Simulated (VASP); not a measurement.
Write the native input for VASP 6.6.1 that does the following.

| Quantity | Value |
| --- | --- |
| Task | single point |
| Functional | PBEsol |
| Potentials or basis | VASP PAW PBE potentials, release 64 (Y_sv, H, C) |
| Cutoff | 520 eV |
| k mesh | 6 × 6 × 4 |
| Occupations | gaussian, width 0.1 eV |
| Spin | no spin polarisation |
| Dipole correction | no |
| Further INCAR settings | ALGO = Normal; EDIFF = 1e-07; NBANDS = 22 |

The structure of Y2H2C lies in POSCAR:

```
Y2H2C
1.0
    3.6555989322      0.0000000000      0.0000000000
   -1.8277994661      3.1658415413      0.0000000000
    0.0000000000      0.0000000000      5.9973000000
Y H C
2 2 1
Direct
    0.3333333333      0.6666666667      0.2265000000
    0.6666666667      0.3333333333      0.7735000000
    0.3333333333      0.6666666667      0.6070000000
    0.6666666667      0.3333333333      0.3930000000
    0.0000000000      0.0000000000      0.0000000000
```

The input as run:

INCAR

```
SYSTEM = Y2H2C
PREC = Accurate
ENCUT = 520
EDIFF = 1E-7
ISMEAR = 0
SIGMA = 0.1
LREAL = .FALSE.
LASPH = .TRUE.
NELM = 60
ALGO = Normal
ISIF = 2
LWAVE = .FALSE.
LCHARG = .FALSE.
GGA = PS
NBANDS = 22
```

KPOINTS

```
regular mesh
0
G
  6 6 4
  0 0 0
```

Potentials or basis: VASP PAW PBE potentials, release 64 (Y_sv, H, C).

Launch:

```console
$ cat potpaw_PBE.64/Y_sv/POTCAR potpaw_PBE.64/H/POTCAR potpaw_PBE.64/C/POTCAR > POTCAR
$ mpirun -np 1 vasp_std > vasp.out
```

Results of the run:

The pressure is -2.7 GPa and the largest force is 0.234 eV/Å. The band gap on the k mesh is none (metal or under the smearing width).

Caveat: the PAW data sets were made with another functional, which shifts forces and pressure a little.

Wall time 29 s on 1 thread of AMD EPYC 9R45 96-Core Processor (Zen 5) (shared host), peak memory 0.19 GiB.
